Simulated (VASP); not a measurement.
# Al16BN15 (a cell with a defect) in VASP: notebook

The runs below take Al16BN15 (a cell with a defect) through single point, with PBE.

Program: VASP 6.6.1. These are calculated values, not measurements. Logs are shortened: lines on timing, memory, paths and dates and some standing lists are left out, and cuts for length are marked.

**1. The cell of the first run**

The cell holds a defect, 32 atoms: a = 6.260 Å, b = 6.260 Å, c = 10.035 Å, α = 90.00°, β = 90.00°, γ = 120.00°.

**2. Single point, PBE, collinear spin**

File INCAR:

```
SYSTEM = Al16BN15
  PREC = Accurate
  ENCUT = 520
  EDIFF = 1E-7
  ISMEAR = 0
  SIGMA = 0.01
  LREAL = Auto
  LASPH = .True.
  NELM = 150
  ALGO = Normal
  ISIF = 2
  LWAVE = .False.
  LCHARG = .False.
  ISPIN = 2
  MAGMOM = 0 0 0 0 0 0.01 0 0 0 0.01 0 0 0.01 0.02 0 0 0 0 0 0 0.06 0 0 0.02 0.06 0 0 0.02 0.04 0 0 0.29
  LORBIT = 11
  NUPDOWN = 1.0
  GGA = PE
  NELECT = 127.0
  NBANDS = 89
```

File KPOINTS:

```
Automatic mesh
0
Gamma
  1 1 1
  0.25 0.25 0.25
```

File POSCAR:

```
Al16BN15
1.0
    6.2595139092      0.0000000618      0.0000000000
   -3.1297570081      5.4208980298      0.0000000000
    0.0000000000      0.0000000000     10.0348065900
Al N B
16 15 1
Direct
    0.3363556690      0.1630005457      0.2501758382
    0.1645382291      0.3350968961      0.4981202584
    0.3325349644      0.1676863015      0.7512446632
    0.1675054677      0.3317982371      1.0030952624
    0.3400157641      0.6672781424      0.2517565213
    0.1731873458      0.8465203855      0.5011408954
    0.3308690511      0.6650055318      0.7524044813
    0.1685446976      0.8317195909      0.9959905549
    0.8323364332      0.1596676274      0.2516407127
    0.6536283356      0.3268663219      0.5008032774
    0.8348338850      0.1690082135      0.7524403194
    0.6676537021      0.3310696705      0.9960945036
    0.8422340412      0.6571540208      0.2431025410
    0.6611646640      0.8385366262      0.5109414012
    0.8328778273      0.6674068300      0.7407026536
    0.6685416547      0.8306993774      0.9974528920
    0.3293173247      0.1707508681      0.4386092352
    0.1697804233      0.3297988413      0.1919352199
    0.3315848273      0.1679189708      0.9392601125
    0.1671452839      0.3324618564      0.6897022599
    0.3322174189      0.6732703009      0.4416330563
    0.1791982433      0.8321595316      0.1819590627
    0.3318443526      0.6625669206      0.9403007060
    0.1742109474      0.8360678001      0.6941125875
    0.8265146005      0.1674347993      0.4415142285
    0.6672734164      0.3204676021      0.1820265895
    0.8363201949      0.1673704240      0.9404371575
    0.6643742185      0.3261960553      0.6940418373
    0.6717913596      0.8279104146      0.1859577179
    0.8336439235      0.6658887748      0.9353686900
    0.6628971658      0.8371535742      0.6993658655
    0.8299617685      0.6704176786      0.4401724370
```

Potentials or basis: VASP PAW PBE potentials, release 64 (Al, N, B).

Run with:

```bash
cat potpaw_PBE.64/Al/POTCAR potpaw_PBE.64/N/POTCAR potpaw_PBE.64/B/POTCAR > POTCAR
mpirun -np 1 vasp_std > vasp.out
```

OUTCAR:

```text
SYSTEM = Al16BN15
   PREC = Accurate
   ENCUT = 520
   EDIFF = 1E-7
   ISMEAR = 0
   LREAL = Auto
   LASPH = .True.
   NELM = 150
   ISIF = 2
   ISPIN = 2
   LORBIT = 11
   NUPDOWN = 1.0
   GGA = PE
   NELECT = 127.0

 ion  position               nearest neighbor table
   1  0.336  0.163  0.250-  17 1.89  18 1.90  22 1.92  26 1.92  10 3.05   6 3.05   4 3.08   2 3.11
                             5 3.11   9 3.12  12 3.12   8 3.12  13 3.13  13 3.13   9 3.14   5 3.15
   2  0.165  0.335  0.498-  17 1.88  25 1.92  21 1.92  20 1.92   5 3.06   9 3.06   6 3.09  10 3.09
                             1 3.11  11 3.12   7 3.12   3 3.12  14 3.13  14 3.13  10 3.17   6 3.17
   3  0.333  0.168  0.751-  19 1.89  24 1.89  28 1.89  20 1.89   6 3.05  12 3.06  10 3.06   8 3.06
                             4 3.09   7 3.12  11 3.12   2 3.12  15 3.13  15 3.13  11 3.14   7 3.14
   4  0.168  0.332  0.003-  19 1.89  18 1.90  23 1.90  27 1.90   1 3.08   9 3.09   5 3.09   3 3.09
                            11 3.10   7 3.10   8 3.13  12 3.13  16 3.13  16 3.13  12 3.13   8 3.13
   5  0.340  0.667  0.252-  22 1.90  21 1.91  29 1.92  18 1.93   2 3.06   9 3.08  13 3.09   4 3.09
                            16 3.11   1 3.11   6 3.13  14 3.13   1 3.15   8 3.15  13 3.18   9 3.18
   6  0.173  0.847  0.501-  17 1.87  21 1.90  24 1.94  32 1.96  10 3.01  15 3.03   1 3.05   3 3.05
                            14 3.08   2 3.09   7 3.12   5 3.13  13 3.15   2 3.17  14 3.18  10 3.25
   7  0.331  0.665  0.752-  24 1.87  31 1.88  23 1.89  20 1.91  14 3.01   8 3.03  16 3.07   4 3.10
                            11 3.10   2 3.12   3 3.12   6 3.12  15 3.13  15 3.14   3 3.14  11 3.15
   8  0.169  0.832  0.996-  22 1.87  23 1.89  19 1.91  30 1.91   7 3.03  13 3.05   3 3.06   1 3.12
                            12 3.12  16 3.13   4 3.13  16 3.13   4 3.13  12 3.13  15 3.14   5 3.15
   9  0.832  0.160  0.252-  26 1.90  25 1.91  29 1.92  18 1.92   2 3.06   5 3.08  13 3.08   4 3.09
[... 17 lines left out ...]
  19  0.332  0.168  0.939-   3 1.89   4 1.89  12 1.91   8 1.91
  20  0.167  0.332  0.690-   3 1.89  11 1.91   7 1.91   2 1.92
  21  0.332  0.673  0.442-   6 1.90   5 1.91  14 1.91   2 1.92
  22  0.179  0.832  0.182-   8 1.87   5 1.90   1 1.92  13 1.93
[... 8 lines left out ...]
  31  0.663  0.837  0.699-  11 1.88   7 1.88  15 1.89  14 1.89
  32  0.830  0.670  0.440-   6 1.96  10 1.96  14 1.96  13 1.98

  LATTYP: Found a hexagonal cell.
 ALAT       =     6.2595139092
 C/A-ratio  =     1.6031287310

  Lattice vectors:

 A1 = (   6.2595139092,   0.0000000618,   0.0000000000)
 A2 = (  -3.1297570081,   5.4208980298,   0.0000000000)
 A3 = (   0.0000000000,   0.0000000000,  10.0348065900)

Analysis of symmetry for initial positions (statically):
=====================================================================
 Subroutine PRICEL returns:
 Original cell was already a primitive cell.

 Routine SETGRP: Setting up the symmetry group for a
 hexagonal supercell.

 Subroutine GETGRP returns: Found  1 space group operations
 (whereof  1 operations were pure point group operations)
 out of a pool of 24 trial point group operations.

The static configuration has the point symmetry C_1 .

Analysis of symmetry for dynamics (positions and initial velocities):
=====================================================================
 Subroutine PRICEL returns:
 Original cell was already a primitive cell.

 Routine SETGRP: Setting up the symmetry group for a
 hexagonal supercell.

 Subroutine GETGRP returns: Found  1 space group operations
 (whereof  1 operations were pure point group operations)
 out of a pool of 24 trial point group operations.

The dynamic configuration has the point symmetry C_1 .

Analysis of structural, dynamic, and magnetic symmetry:
=====================================================================
 Subroutine PRICEL returns:
 Original cell was already a primitive cell.

 Routine SETGRP: Setting up the symmetry group for a
 hexagonal supercell.

 Subroutine GETGRP returns: Found  1 space group operations
 (whereof  1 operations were pure point group operations)
 out of a pool of 24 trial point group operations.

The overall configuration has the point symmetry C_1 .

 Subroutine INISYM returns: Found  1 space group operations
 (whereof  1 operations are pure point group operations),
 and found     1 'primitive' translations

----------------------------------------------------------------------------------------

                                     Primitive cell

  volume of cell :     340.5029

  direct lattice vectors                    reciprocal lattice vectors
[... 122 lines left out ...]
   ISPIN  =      2    spin polarized calculation?
   LNONCOLLINEAR =      F non collinear calculations
   LSORBIT =      F    spin-orbit coupling
   LASPH  =      T    aspherical Exc in radial PAW
   ENCUT  =  520.0 eV  38.22 Ry    6.18 a.u.  11.64 11.64 18.66*2*pi/ulx,y,z
   NELM   =    150;   NELMIN=  2; NELMDL= -5     # of ELM steps
   EDIFF  = 0.1E-06   stopping-criterion for ELM
   LREAL  =      T    real-space projection
   EDIFFG = 0.1E-05   stopping-criterion for IOM
   NSW    =      0    number of steps for IOM
   IBRION =     -1    ionic relax: 0-MD 1-quasi-New 2-CG
   NFREE  =      0    steps in history (QN), initial steepest desc. (CG)
   ISIF   =      2    stress and relaxation
   ISYM   =      2    0-nonsym 1-usesym 2-fastsym
   POTIM  = 0.5000    time-step for ionic-motion
   TEBEG  =    0.0;   TEEND  =   0.0 temperature during run
   PSTRESS=    0.0 pullay stress
   NELECT =     127.0000    total number of electrons
   NUPDOWN=       1.0000    fix difference up-down
   EMIN   =  10.00;   EMAX   =-10.00  energy-range for DOS
   EFERMI =   0.00;   METHOD = LEGACY
   ISMEAR =     0;   SIGMA  =   0.01  broadening in eV -4-tet -1-fermi 0-gaus
   EFERMI_NEDOS =   21; number of points for ismear=-14 and -15
   IALGO  =     38    algorithm
   IMIX   =      4    mixing-type and parameters
     AMIX     =   0.40;   BMIX     =  1.00
     AMIX_MAG =   1.60;   BMIX_MAG =  1.00
  volume/ion in A,a.u.               =      10.64        71.81
  Fermi-wavevector in a.u.,A,eV,Ry     =   1.178426  2.226903 18.894257  1.388689
  Thomas-Fermi vector in A             =   2.314755
   LORBIT       =     11    0 simple, 1 ext, 2 COOP (PROOUT), +10 PAW based schemes
   GGA     = PE    functional components
   LHFCALC =     F    Hartree Fock is set to
   AEXX    =    0.0000 exact exchange contribution
   IVDW    =     0    specifies the selected vdW correction
   LEPSILON=     F    determine dielectric tensor
   LRPA    =     F    only Hartree local field effects (RPA)
 spin polarized calculation
 Gauss-broadening in eV      SIGMA  =   0.01
  energy-cutoff  :      520.00
  volume of cell :      340.50
 maximum number of plane-waves:      9148
 NGX is ok and might be reduce to    48
   NGX = 23   NGY = 23   NGZ = 37

 number of electron     127.0000001 magnetization       0.9999958

 Free energy of the ion-electron system (eV)
  ---------------------------------------------------
  ext. energy  EPLUGINS =         0.00000000
  ---------------------------------------------------
  free energy    TOTEN  =      -224.78300405 eV

  energy without entropy =     -224.78300405  energy(sigma->0) =     -224.78300405

 E-fermi :   7.6856     XC(G=0): -10.8942

 val. band max:        7.6324504839   @ k =  -0.2500   0.5000   0.2500
 cond. band min:       8.0097110053   @ k =   0.2500   0.5000   0.2500
 fundamental gap:      0.3772605214
 Fermi energy:         7.5118876060

 spin component 1

 k-point     1 :       0.2500    0.2500    0.2500
  band No.  band energies     occupation
      1      -8.7151      1.00000
      2      -8.2142      1.00000
      3      -8.1334      1.00000
      4      -8.0151      1.00000
      5      -7.7016      1.00000
      6      -7.6202      1.00000
[... 457 lines left out ...]
     74      12.7590      0.00000
     75      13.0661      0.00000
 Fermi energy:         7.6855652749

 spin component 2

 k-point     1 :       0.2500    0.2500    0.2500
  band No.  band energies     occupation
      1      -8.7048      1.00000
      2      -8.2001      1.00000
      3      -8.1211      1.00000
      4      -8.0031      1.00000
      5      -7.6782      1.00000
      6      -7.6036      1.00000
[... 457 lines left out ...]
     74      12.8079      0.00000
     75      13.1008      0.00000
 [bands above 75 left out]

------------------------ aborting loop because EDIFF is reached ----------------------------------------

  FORCE on cell =-STRESS in cart. coord.  units (eV):
  Direction    XX          YY          ZZ          XY          YZ          ZX
  --------------------------------------------------------------------------------------
  -------------------------------------------------------------------------------------
  Total       16.4090626     16.1299886     25.3881100     -0.2641810      1.3944023     -2.3401644
  in kB       77.2099902     75.8968562    119.4593364     -1.2430577      6.5611177    -11.0112365
  external PRESSURE =      90.8553942 kB  Pullay stress =       0.0000000 kB

 VOLUME and BASIS-vectors are now :
 -----------------------------------------------------------------------------
  energy-cutoff  :      520.00
  volume of cell :      340.50
      direct lattice vectors                 reciprocal lattice vectors
     6.259513909  0.000000062  0.000000000     0.159756813  0.092235641  0.000000000
    -3.129757008  5.420898030  0.000000000    -0.000000002  0.184471279  0.000000000
     0.000000000  0.000000000 10.034806590     0.000000000  0.000000000  0.099653141

 POSITION                                       TOTAL-FORCE (eV/Angst)
 -----------------------------------------------------------------------------------
      1.59527      0.88361      2.51047         0.119596     -0.069058     -0.057574
     -0.01884      1.81653      4.99854        -0.285902      0.170960     -0.026050
      1.55669      0.90901      7.53859         0.095734     -0.045931      0.006355
      0.01005      1.79864      0.03106        -0.106818      0.049248      0.007470
      0.03991      3.61725      2.52633         0.085592     -0.073917      0.120062
     -1.56533      4.58890      5.02885         0.025598     -0.097653     -0.063101
[... 24 lines left out ...]
      1.52933      4.53812      7.01800        -0.196749      0.100922      0.107666
      3.09691      3.63427      4.41705        -0.013269     -0.000010      0.105829
 -----------------------------------------------------------------------------------
    total drift:                                0.000687      0.000558      0.007625

  FREE ENERGIE OF THE ION-ELECTRON SYSTEM (eV)
  ---------------------------------------------------
  free  energy   TOTEN  =      -224.7830040532 eV

  energy  without entropy=     -224.7830040532  energy(sigma->0) =     -224.78300405

 total charge

# of ion       s       p       d       tot
------------------------------------------
    1        0.374   0.428   0.000   0.802
    2        0.374   0.425   0.000   0.799
    3        0.380   0.447   0.000   0.827
    4        0.377   0.439   0.000   0.817
    5        0.373   0.426   0.000   0.800
    6        0.405   0.460   0.000   0.865
[... 24 lines left out ...]
   31        1.234   2.644   0.000   3.878
   32        0.772   1.358   0.000   2.130
--------------------------------------------------
tot         25.395  47.706   0.000  73.101

 magnetization (x)

# of ion       s       p       d       tot
------------------------------------------
    1       -0.000  -0.000   0.000  -0.000
    2        0.000  -0.000   0.000  -0.000
    3        0.000   0.001   0.000   0.001
    4       -0.000   0.000   0.000   0.000
    5       -0.000  -0.000   0.000  -0.001
    6        0.008   0.020   0.000   0.027
[... 24 lines left out ...]
   31       -0.000  -0.001   0.000  -0.001
   32        0.013   0.275   0.000   0.288
--------------------------------------------------
tot          0.055   0.505   0.000   0.559
```

Wall time 18 min (1 thread of Intel Xeon Platinum 8259CL at 2.50GHz (Skylake/Cascade Lake), shared host); peak memory 0.71 GiB.

Results:

```yaml
Free_energy: -224.7830 eV
Largest_force: 0.334 eV/Å
Net_moment: 1.00 μB per cell
Site_moments: Al -0.00, +0.00, +0.03, +0.02 (each value once); N +0.00, -0.00, +0.04, +0.02 (each value once); B +0.29 μB
Valence_electrons_inside_the_program's_atomic_spheres: Al 0.80, 0.83, 0.82, 0.86, 0.79, 0.81 (each value once); N 3.88, 3.84, 3.86, 3.85, 3.83 (each value once); B 2.13
```

Forces in eV/Å, atoms in the order of the input:
```
Al   0.120 -0.069 -0.058
Al  -0.286  0.171 -0.026
Al   0.096 -0.046  0.006
Al  -0.107  0.049  0.007
Al   0.086 -0.074  0.120
Al   0.026 -0.098 -0.063
Al   0.155 -0.080 -0.028
Al  -0.126  0.078 -0.003
Al   0.110 -0.041  0.124
Al   0.093  0.039 -0.028
Al   0.136 -0.091 -0.016
Al  -0.125  0.066 -0.015
Al   0.156 -0.073 -0.017
Al  -0.069  0.040 -0.207
Al   0.110 -0.073  0.022
Al  -0.097  0.061 -0.008
N    0.223 -0.136 -0.008
N   -0.161  0.095 -0.039
N    0.159 -0.094 -0.016
N   -0.146  0.101  0.003
N    0.143 -0.108  0.012
N   -0.203  0.104  0.061
N    0.174 -0.063 -0.011
N   -0.240  0.091 -0.011
N    0.161 -0.066  0.012
N   -0.187  0.113  0.061
N    0.176 -0.103 -0.025
N   -0.220  0.146 -0.025
N   -0.147  0.074 -0.054
N    0.202 -0.113  0.016
N   -0.197  0.101  0.108
B   -0.013  0.000  0.106
```

Caveat: the k points lie up to 1.16 Å⁻¹ apart; the cell carries a net charge on a neutralising background, which shifts energy and pressure; the cell is charged against a uniform background, so pressure and absolute levels hang on convention; the total moment is fixed, so each spin has its own Fermi level.

**3. Single point, PBE, collinear spin**

File INCAR:

```
PREC     = Accurate       # precision mode
ENCUT    = 520            # plane-wave cutoff, eV
EDIFF    = 1E-6           # SCF threshold, eV
ISMEAR   = 0              # smearing method
SIGMA    = 0.01           # smearing width, eV
LREAL    = Auto         
LASPH    = T              # aspherical terms in the spheres
NELM     = 150            # most SCF steps
ALGO     = Normal         # electronic algorithm
ISIF     = 2              # what is computed and relaxed
LWAVE    = F              # write WAVECAR
LCHARG   = F              # write CHGCAR
ISPIN    = 2              # spin polarisation
MAGMOM   = 0 0 0 0 0 0.01 0 0 0 0.02 0 0 0.03 0.04 0 0 -0.01 0 0 0 0.08 0.06 0.01 0.03 0.07 0.03 0.01 0.05 0.05 0 0.05 0.58 # initial moments
LORBIT   = 11             # projections on sites
NUPDOWN  = 2.0            # fixed moment
GGA      = PE             # functional
NBANDS   = 89             # bands
```

KPOINTS is that of step 2.

File POSCAR:

```
Al16BN15
1.0
    6.2595139092      0.0000000618      0.0000000000
   -3.1297570081      5.4208980298      0.0000000000
    0.0000000000      0.0000000000     10.0348065900
Al N B
16 15 1
Direct
    0.3302367573      0.1644928639      0.2503114083
    0.1669053742      0.3379202595      0.4990114369
    0.3342255712      0.1714896005      0.7520798897
    0.1660817579      0.3343880206      1.0017359053
    0.3325132514      0.6674402366      0.2506343372
    0.1856670759      0.8546582558      0.5056528998
    0.3340315174      0.6665948703      0.7516705848
    0.1670935424      0.8344920245      0.9965393862
    0.8313924956      0.1649702008      0.2496385351
    0.6526806734      0.3205716169      0.5010063193
    0.8370450427      0.1700177970      0.7508145474
    0.6646388793      0.3311943769      0.9960279678
    0.8279531990      0.6590588757      0.2337586607
    0.6611883884      0.8461786998      0.5050313624
    0.8365714370      0.6688351058      0.7461977327
    0.6659505308      0.8342112378      0.9970827462
    0.3314951590      0.1738898521      0.4386448257
    0.1664291667      0.3323310513      0.1910549738
    0.3301069555      0.1696926594      0.9398599560
    0.1690816016      0.3348835430      0.6891737850
    0.3336948574      0.6746802004      0.4404499985
    0.1685111351      0.8315324923      0.1858036773
    0.3314973884      0.6668387830      0.9399357418
    0.1763872325      0.8388907605      0.6949855996
    0.8309447503      0.1712814433      0.4393303221
    0.6613742829      0.3223996187      0.1839770683
    0.8337567949      0.1689322603      0.9391992579
    0.6672785662      0.3307394735      0.6921925998
    0.6652477546      0.8321758882      0.1866404749
    0.8313780525      0.6677572301      0.9382047102
    0.6681344926      0.8352701841      0.6930090874
    0.8402060358      0.6707642185      0.4404797730
```

Potentials or basis: VASP PAW PBE potentials, release 64 (Al, N, B).

Run with:

```bash
cat potpaw_PBE.64/Al/POTCAR potpaw_PBE.64/N/POTCAR potpaw_PBE.64/B/POTCAR > POTCAR
mpirun -np 1 vasp_std > vasp.out
```

Run time: 17 min. Hardware: 1 thread of Intel Xeon Platinum 8259CL at 2.50GHz (Skylake/Cascade Lake), shared host; peak memory 0.7 GiB.

Results (log left out):

* Free energy: -232.3697 eV
* Pressure: 4.2 GPa
* Largest force: 0.403 eV/Å
* Net moment: 2.00 μB per cell
* Site moments: Al -0.00, +0.00, +0.02, +0.03, +0.05 (each value once); N +0.02, -0.00, +0.01, +0.05, +0.03, +0.04 (each value once); B +0.57 μB
* Valence electrons inside the program's atomic spheres: Al 0.80, 0.79, 0.82, 0.81, 0.87, 0.86, 0.84 (each value once); N 3.88, 3.84, 3.85, 3.83 (each value once); B 2.01

Forces in eV/Å, atoms in the order of the input:
```
Al   0.097 -0.094 -0.155
Al  -0.333  0.228  0.006
Al   0.113 -0.039  0.030
Al  -0.126  0.075  0.007
Al   0.108 -0.050  0.090
Al   0.194 -0.305  0.033
Al   0.168 -0.067 -0.013
Al  -0.106  0.063  0.032
Al   0.125 -0.070  0.089
Al   0.289  0.046  0.158
Al   0.108 -0.099 -0.004
Al  -0.121  0.072 -0.026
Al   0.186  0.002  0.008
Al  -0.045 -0.076 -0.207
Al   0.089 -0.069  0.001
Al  -0.129  0.078  0.003
N    0.132 -0.102 -0.035
N   -0.157  0.077 -0.012
N    0.179 -0.098 -0.003
N   -0.146  0.085 -0.001
N    0.142 -0.081  0.024
N   -0.202  0.135 -0.009
N    0.158 -0.111 -0.006
N   -0.247  0.091 -0.051
N    0.158 -0.071 -0.005
N   -0.169  0.142  0.075
N    0.186 -0.098 -0.008
N   -0.215  0.105 -0.059
N   -0.219  0.090 -0.089
N    0.204 -0.114 -0.006
N   -0.206  0.154  0.115
B   -0.218  0.100  0.016
```

Stress tensor (GPa, compression positive):
```
 3.22 -0.06  0.31
-0.06  3.18  0.43
 0.31  0.43  6.21
```

Caveat: the k points lie up to 1.16 Å⁻¹ apart; the total moment is fixed, so each spin has its own Fermi level.
